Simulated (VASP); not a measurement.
# I (Im-3m) in VASP: notebook

The runs below take I through single point, relaxation of cell and atoms, with PBEsol.

Everything below comes from runs of VASP 6.6.1. Logs are shortened: lines on timing, memory, paths and dates and some standing lists are left out, and cuts for length are marked.

### Step 1. The cell of the first run

The structure is cubic, space group Im-3m (No. 229). The conventional cell has a = 4.027 Å, b = 4.027 Å, c = 4.027 Å, α = 90.00°, β = 90.00°, γ = 90.00°. Within 4.6 Å of I (site symmetry m-3m) lie 14 I at 3.49 to 4.03 Å.

### Step 2. Single point, PBEsol

Contents of INCAR:

```
PREC = Accurate
ENCUT = 520
EDIFF = 1E-6
ISMEAR = 0
SIGMA = 0.1
LREAL = F
LASPH = T
NELM = 80
ALGO = Normal
ISIF = 2
LWAVE = F
LCHARG = F
GGA = PS
NBANDS = 10
```

Contents of KPOINTS:

```
Automatic mesh
0
Gamma
  14 14 14
```

Contents of POSCAR:

```
I
1.0
   -2.0133224967      2.0133224967      2.0133224967
    2.0133224967     -2.0133224967      2.0133224967
    2.0133224967      2.0133224967     -2.0133224967
I
1
Direct
    0.0000000000      0.0000000000      0.0000000000
```

Potentials or basis: VASP PAW PBE potentials, release 64 (I).

On the command line:

```console
cat potpaw_PBE.64/I/POTCAR > POTCAR
mpirun -np 1 vasp_std > vasp.out
```

OUTCAR:

```text
PREC = Accurate
   ENCUT = 520
   EDIFF = 1E-6
   ISMEAR = 0
   LREAL = F
   LASPH = T
   NELM = 80
   ISIF = 2
   GGA = PS

 ion  position               nearest neighbor table
   1  0.000  0.000  0.000-

  LATTYP: Found a body centered cubic cell.
 ALAT       =     4.0266449934

  Lattice vectors:

 A1 = (  -2.0133224967,   2.0133224967,   2.0133224967)
 A2 = (   2.0133224967,  -2.0133224967,   2.0133224967)
 A3 = (   2.0133224967,   2.0133224967,  -2.0133224967)

Analysis of symmetry for initial positions (statically):
=====================================================================
 Subroutine PRICEL returns:
 Original cell was already a primitive cell.

 Routine SETGRP: Setting up the symmetry group for a
 body centered cubic supercell.

 Subroutine GETGRP returns: Found 48 space group operations
 (whereof 48 operations were pure point group operations)
 out of a pool of 48 trial point group operations.

The static configuration has the point symmetry O_h .

Analysis of symmetry for dynamics (positions and initial velocities):
=====================================================================
 Subroutine PRICEL returns:
 Original cell was already a primitive cell.

 Routine SETGRP: Setting up the symmetry group for a
 body centered cubic supercell.

 Subroutine GETGRP returns: Found 48 space group operations
 (whereof 48 operations were pure point group operations)
 out of a pool of 48 trial point group operations.

The dynamic configuration has the point symmetry O_h .

 Subroutine INISYM returns: Found 48 space group operations
 (whereof 48 operations are pure point group operations),
 and found     1 'primitive' translations

----------------------------------------------------------------------------------------

                                     Primitive cell

  volume of cell :      32.6437

  direct lattice vectors                    reciprocal lattice vectors
    -2.013322497  2.013322497  2.013322497     0.000000000  0.248345708  0.248345708
     2.013322497 -2.013322497  2.013322497     0.248345708  0.000000000  0.248345708
     2.013322497  2.013322497 -2.013322497     0.248345708  0.248345708  0.000000000

  length of vectors
     3.487176856  3.487176856  3.487176856     0.351213868  0.351213868  0.351213868

  position of ions in fractional coordinates (direct lattice)
     0.000000000  0.000000000  0.000000000

  ion indices of the primitive-cell ions
   primitive index   ion index
                 1           1

----------------------------------------------------------------------------------------

 KPOINTS: Automatic mesh

Automatic generation of k-mesh.
 Grid dimensions read from file:
 generate k-points for:   14   14   14

 Generating k-lattice:

  Cartesian coordinates                     Fractional coordinates (reciprocal lattice)
     0.000000000  0.017738979  0.017738979     0.071428571  0.000000000  0.000000000
     0.017738979  0.000000000  0.017738979     0.000000000  0.071428571  0.000000000
     0.017738979  0.017738979  0.000000000     0.000000000  0.000000000  0.071428571

  Length of vectors
     0.025086705  0.025086705  0.025086705

  Shift w.r.t. Gamma in fractional coordinates (k-lattice)
     0.000000000  0.000000000  0.000000000

 Subroutine IBZKPT returns following result:
 ===========================================

 Found    104 irreducible k-points:

 Following reciprocal coordinates:
            Coordinates               Weight
  0.000000  0.000000  0.000000      1.000000
  0.071429  0.000000  0.000000     12.000000
  0.142857  0.000000  0.000000     12.000000
  0.214286  0.000000  0.000000     12.000000
  0.285714  0.000000  0.000000     12.000000
  0.357143  0.000000  0.000000     12.000000
[... 16 lines left out ...]
  0.285714  0.285714  0.000000     24.000000
  0.357143  0.285714  0.000000     24.000000
 [... further k-points ...]
   k-points           NKPTS =    104   k-points in BZ     NKDIM =    104   number of bands    NBANDS=     10
   number of dos      NEDOS =    301   number of ions     NIONS =      1
   total plane-waves  NPLWV =  21952
   dimension x,y,z NGX =    28 NGY =   28 NGZ =   28
   dimension x,y,z NGXF=    56 NGYF=   56 NGZF=   56
   ions per type =               1
   NGX,Y,Z   is equivalent  to a cutoff of  13.35, 13.35, 13.35 a.u.
   NGXF,Y,Z  is equivalent  to a cutoff of  26.70, 26.70, 26.70 a.u.
 SYSTEM =  unknown system
   PREC   = accura    normal or accurate (medium, high low for compatibility)
   ISTART =      0    job   : 0-new  1-cont  2-samecut
   ICHARG =      2    charge: 1-file 2-atom 10-const
   ISPIN  =      1    spin polarized calculation?
   LNONCOLLINEAR =      F non collinear calculations
   LSORBIT =      F    spin-orbit coupling
   LASPH  =      T    aspherical Exc in radial PAW
   ENCUT  =  520.0 eV  38.22 Ry    6.18 a.u.   6.48  6.48  6.48*2*pi/ulx,y,z
   NELM   =     80;   NELMIN=  2; NELMDL= -5     # of ELM steps
   EDIFF  = 0.1E-05   stopping-criterion for ELM
   LREAL  =      F    real-space projection
   EDIFFG = 0.1E-04   stopping-criterion for IOM
   NSW    =      0    number of steps for IOM
   IBRION =     -1    ionic relax: 0-MD 1-quasi-New 2-CG
   NFREE  =      0    steps in history (QN), initial steepest desc. (CG)
   ISIF   =      2    stress and relaxation
   ISYM   =      2    0-nonsym 1-usesym 2-fastsym
   POTIM  = 0.5000    time-step for ionic-motion
   TEBEG  =    0.0;   TEEND  =   0.0 temperature during run
   PSTRESS=    0.0 pullay stress
   NELECT =       7.0000    total number of electrons
   NUPDOWN=      -1.0000    fix difference up-down
   EMIN   =  10.00;   EMAX   =-10.00  energy-range for DOS
   EFERMI =   0.00;   METHOD = LEGACY
   ISMEAR =     0;   SIGMA  =   0.10  broadening in eV -4-tet -1-fermi 0-gaus
   EFERMI_NEDOS =   21; number of points for ismear=-14 and -15
   IALGO  =     38    algorithm
   IMIX   =      4    mixing-type and parameters
     AMIX     =   0.40;   BMIX     =  1.00
     AMIX_MAG =   1.60;   BMIX_MAG =  1.00
  volume/ion in A,a.u.               =      32.64       220.29
  Fermi-wavevector in a.u.,A,eV,Ry     =   0.979883  1.851710 13.063912  0.960170
  Thomas-Fermi vector in A             =   2.110770
   LORBIT       =      0    0 simple, 1 ext, 2 COOP (PROOUT), +10 PAW based schemes
   GGA     = PS    functional components
   LHFCALC =     F    Hartree Fock is set to
   AEXX    =    0.0000 exact exchange contribution
   IVDW    =     0    specifies the selected vdW correction
   LEPSILON=     F    determine dielectric tensor
   LRPA    =     F    only Hartree local field effects (RPA)
 non-spin polarized calculation
 Gauss-broadening in eV      SIGMA  =   0.10
  energy-cutoff  :      520.00
  volume of cell :       32.64
 maximum number of plane-waves:       935
 NGX is ok and might be reduce to    28
   NGX = 13   NGY = 13   NGZ = 13

 number of electron       6.9999999 magnetization

 Free energy of the ion-electron system (eV)
  ---------------------------------------------------
  ext. energy  EPLUGINS =         0.00000000
  ---------------------------------------------------
  free energy    TOTEN  =        -1.38694935 eV

  energy without entropy =       -1.37663085  energy(sigma->0) =       -1.38179010

 E-fermi :   5.4536     XC(G=0):  -9.5904

 val. band max:        5.4475910874   @ k =   0.3571   0.0714   0.0714
 cond. band min:       5.4599916358   @ k =   0.1429   0.1429   0.0714
 fundamental gap:      0.0124005484
 Fermi energy:         5.4535686441

 k-point     1 :       0.0000    0.0000    0.0000
  band No.  band energies     occupation
      1      -8.6313      2.00000
      2       6.4297      0.00000
      3       6.4297      0.00000
      4       6.4297      0.00000
      5      12.7067      0.00000
      6      15.1643      0.00000
      7      15.1643      0.00000
      8      15.1643      0.00000
      9      17.4769      0.00000
     10      17.4769      0.00000

 k-point     2 :       0.0714    0.0000    0.0000
  band No.  band energies     occupation
      1      -8.5657      2.00000
      2       5.9683      0.00000
      3       6.2989      0.00000
      4       6.4094      0.00000
      5      13.0723      0.00000
      6      14.8254      0.00000
      7      14.9764      0.00000
      8      15.4553      0.00000
      9      16.6848      0.00000
     10      17.0349      0.00000

 k-point     3 :       0.1429    0.0000    0.0000
  band No.  band energies     occupation
      1      -8.3735      2.00000
      2       4.8862      2.00000
      3       5.9625      0.00000
      4       6.3512      0.00000
      5      13.2819      0.00000
      6      14.1712      0.00000
      7      14.9781      0.00000
      8      16.2703      0.00000
      9      16.6595      0.00000
     10      16.6834      0.00000

 k-point     4 :       0.2143    0.0000    0.0000
  band No.  band energies     occupation
      1      -8.0705      2.00000
      2       3.5995      2.00000
      3       5.5368      0.23928
      4       6.2650      0.00000
      5      12.5895      0.00000
      6      13.5296      0.00000
      7      15.8124      0.00000
      8      16.5599      0.00000
      9      17.4873      0.00000
     10      17.4886      0.00000
[... 222 lines left out ...]
 k-point    22 :       0.3571    0.2143    0.0000
  band No.  band energies     occupation
      1      -6.6812      2.00000
      2       0.8597      2.00000
      3       2.8474      2.00000
      4       5.3679      1.77443
      5      12.1960      0.00000
      6      14.1585      0.00000
      7      16.5269      0.00000
      8      17.4850      0.00000
      9      20.6238      0.00000
     10      21.9669      0.00000

 k-point    23 :       0.2857    0.2857    0.0000
  band No.  band energies     occupation
      1      -6.6601      2.00000
      2       1.1440      2.00000
      3       2.3833      2.00000
      4       5.3236      1.93397
      5      12.4192      0.00000
      6      14.4180      0.00000
      7      16.2310      0.00000
      8      18.1399      0.00000
      9      19.4714      0.00000
     10      22.3462      0.00000

 k-point    24 :       0.3571    0.2857    0.0000
  band No.  band energies     occupation
      1      -6.5795      2.00000
      2       1.2417      2.00000
      3       2.0026      2.00000
      4       5.2865      1.98184
      5      12.4531      0.00000
      6      14.8137      0.00000
      7      15.7294      0.00000
      8      18.5122      0.00000
      9      19.9995      0.00000
     10      21.7622      0.00000

 [... further k-points ...]

------------------------ aborting loop because EDIFF is reached ----------------------------------------

  FORCE on cell =-STRESS in cart. coord.  units (eV):
  Direction    XX          YY          ZZ          XY          YZ          ZX
  --------------------------------------------------------------------------------------
  -------------------------------------------------------------------------------------
  Total       -0.0044721     -0.0044721     -0.0044721     -0.0000000      0.0000000     -0.0000000
  in kB       -0.2194958     -0.2194958     -0.2194958     -0.0000000      0.0000000     -0.0000000
  external PRESSURE =      -0.2194958 kB  Pullay stress =       0.0000000 kB

 VOLUME and BASIS-vectors are now :
 -----------------------------------------------------------------------------
  energy-cutoff  :      520.00
  volume of cell :       32.64
      direct lattice vectors                 reciprocal lattice vectors
    -2.013322497  2.013322497  2.013322497     0.000000000  0.248345708  0.248345708
     2.013322497 -2.013322497  2.013322497     0.248345708  0.000000000  0.248345708
     2.013322497  2.013322497 -2.013322497     0.248345708  0.248345708  0.000000000

 POSITION                                       TOTAL-FORCE (eV/Angst)
 -----------------------------------------------------------------------------------
      0.00000      0.00000      0.00000        -0.000000      0.000000     -0.000000
 -----------------------------------------------------------------------------------
    total drift:                                0.000000      0.000000      0.000000

  FREE ENERGIE OF THE ION-ELECTRON SYSTEM (eV)
  ---------------------------------------------------
  free  energy   TOTEN  =        -1.3869493477 eV

  energy  without entropy=       -1.3766308502  energy(sigma->0) =       -1.38179010
```

Run time: 16 s. Hardware: 1 thread of Intel Xeon Platinum 8488C (Sapphire Rapids), shared host; peak memory 0.17 GiB.

What came out:

```yaml
Free_energy: -1.3869 eV
Pressure: 0.0 GPa
```

Caveat: the PAW data sets were made with another functional, which shifts forces and pressure a little; spin-orbit coupling is left out, which moves the levels of the heavy elements; an odd number of electrons without spin polarisation forces a metal; a magnetic or distorted state may lie lower.

### Step 3. Relaxation of cell and atoms, PBEsol

Contents of INCAR:

```
SYSTEM = I
PREC = Accurate
ENCUT = 600
EDIFF = 1E-6
ISMEAR = 0
SIGMA = 0.1
LREAL = .False.
LASPH = .True.
NELM = 80
ALGO = Normal
ISIF = 3
LWAVE = .False.
LCHARG = .False.
GGA = PS
IBRION = 2
NSW = 100
EDIFFG = -0.005
```

Contents of KPOINTS:

```
regular mesh
0
Gamma
  14 14 14
  0 0 0
```

POSCAR is that of step 2.

Potentials or basis: VASP PAW PBE potentials, release 64 (I).

On the command line:

```console
cat potpaw_PBE.64/I/POTCAR > POTCAR
mpirun -np 1 vasp_std > vasp.out
```

OUTCAR:

```text
SYSTEM = I
   PREC = Accurate
   ENCUT = 600
   EDIFF = 1E-6
   ISMEAR = 0
   LREAL = .False.
   LASPH = .True.
   NELM = 80
   ISIF = 3
   GGA = PS
   IBRION = 2
   NSW = 100
   EDIFFG = -0.005

 ion  position               nearest neighbor table
   1  0.000  0.000  0.000-

  LATTYP: Found a body centered cubic cell.
 ALAT       =     4.0266449934

  Lattice vectors:

 A1 = (  -2.0133224967,   2.0133224967,   2.0133224967)
 A2 = (   2.0133224967,  -2.0133224967,   2.0133224967)
 A3 = (   2.0133224967,   2.0133224967,  -2.0133224967)

Analysis of symmetry for initial positions (statically):
=====================================================================
 Subroutine PRICEL returns:
 Original cell was already a primitive cell.

 Routine SETGRP: Setting up the symmetry group for a
 body centered cubic supercell.

 Subroutine GETGRP returns: Found 48 space group operations
 (whereof 48 operations were pure point group operations)
 out of a pool of 48 trial point group operations.

The static configuration has the point symmetry O_h .

Analysis of symmetry for dynamics (positions and initial velocities):
[... 163 lines left out ...]
 Fermi energy:         5.4533720585

 k-point     1 :       0.0000    0.0000    0.0000
  band No.  band energies     occupation
      1      -8.6314      2.00000
      2       6.4295      0.00000
      3       6.4295      0.00000
      4       6.4295      0.00000
      5      12.7066      0.00000
      6      15.1643      0.00000
      7      15.1643      0.00000
[... 221 lines left out ...]
 k-point    24 :       0.3571    0.2857    0.0000
  band No.  band energies     occupation
      1      -6.5797      2.00000
      2       1.2416      2.00000
      3       2.0024      2.00000
      4       5.2863      1.98184
      5      12.4530      0.00000
      6      14.8135      0.00000
      7      15.7292      0.00000

 [... further k-points ...]

------------------------ aborting loop because EDIFF is reached ----------------------------------------

  FORCE on cell =-STRESS in cart. coord.  units (eV):
  Direction    XX          YY          ZZ          XY          YZ          ZX
  --------------------------------------------------------------------------------------
  -------------------------------------------------------------------------------------
  Total       -0.0038092     -0.0038092     -0.0038092      0.0000000      0.0000000     -0.0000000
  in kB       -0.1869580     -0.1869580     -0.1869580      0.0000000      0.0000000     -0.0000000
  external PRESSURE =      -0.1869580 kB  Pullay stress =       0.0000000 kB

 VOLUME and BASIS-vectors are now :
 -----------------------------------------------------------------------------
  energy-cutoff  :      600.00
  volume of cell :       32.64
      direct lattice vectors                 reciprocal lattice vectors
    -2.013322497  2.013322497  2.013322497     0.000000000  0.248345708  0.248345708
     2.013322497 -2.013322497  2.013322497     0.248345708  0.000000000  0.248345708
     2.013322497  2.013322497 -2.013322497     0.248345708  0.248345708  0.000000000

 POSITION                                       TOTAL-FORCE (eV/Angst)
 -----------------------------------------------------------------------------------
      0.00000      0.00000      0.00000         0.000000      0.000000     -0.000000
 -----------------------------------------------------------------------------------
    total drift:                                0.000000      0.000000      0.000000

  FREE ENERGIE OF THE ION-ELECTRON SYSTEM (eV)
  ---------------------------------------------------
  free  energy   TOTEN  =        -1.3869344382 eV

  energy  without entropy=       -1.3766156340  energy(sigma->0) =       -1.38177504

 reached required accuracy - stopping structural energy minimisation
```

OSZICAR:

```text
N       E                     dE             d eps       ncg     rms          rms(c)
DAV:   1     0.228493747734E+02    0.22849E+02   -0.28570E+03  1456   0.817E+02
DAV:   2    -0.719206493729E+00   -0.23569E+02   -0.23222E+02  1995   0.102E+02
DAV:   3    -0.138345956182E+01   -0.66425E+00   -0.65920E+00  1792   0.203E+01
DAV:   4    -0.138710266201E+01   -0.36431E-02   -0.36424E-02  2422   0.191E+00
DAV:   5    -0.138711164047E+01   -0.89785E-05   -0.89778E-05  2023   0.618E-02    0.494E+00
DAV:   6    -0.138671743818E+01    0.39420E-03   -0.16581E-03  2177   0.275E-01    0.300E+00
DAV:   7    -0.138695286849E+01   -0.23543E-03   -0.29476E-03  1743   0.379E-01    0.933E-02
DAV:   8    -0.138693384492E+01    0.19024E-04   -0.12916E-04  1953   0.743E-02    0.162E-02
DAV:   9    -0.138693443823E+01   -0.59331E-06   -0.17576E-06  2282   0.130E-02
   1 F= -.13869344E+01 E0= -.13817750E+01  d E =-.138693E+01
```

CONTCAR:

```text
I
   1.00000000000000
    -2.0133224966999999    2.0133224966999999    2.0133224966999999
     2.0133224966999999   -2.0133224966999999    2.0133224966999999
     2.0133224966999999    2.0133224966999999   -2.0133224966999999
  I
     1
Direct
     0.0000000000000000    0.0000000000000000    0.0000000000000000

  0.00000000E+00  0.00000000E+00  0.00000000E+00
```

It took 11 s on 1 thread of Intel Xeon Platinum 8488C (Sapphire Rapids), shared host; peak memory 0.17 GiB.

Results:

```
Free energy             : -1.3869 eV
Pressure after relaxing : 0.0 GPa
```

Final structure:
```
I
1.0
    -2.01332    2.01332    2.01332
     2.01332   -2.01332    2.01332
     2.01332    2.01332   -2.01332
I
1
Direct
  0.00000 0.00000 0.00000
```

Caveat: the relaxation stopped at its first step, so nothing moved; the PAW data sets were made with another functional, which shifts forces and pressure a little; spin-orbit coupling is left out, which moves the levels of the heavy elements; an odd number of electrons without spin polarisation forces a metal; a magnetic or distorted state may lie lower.
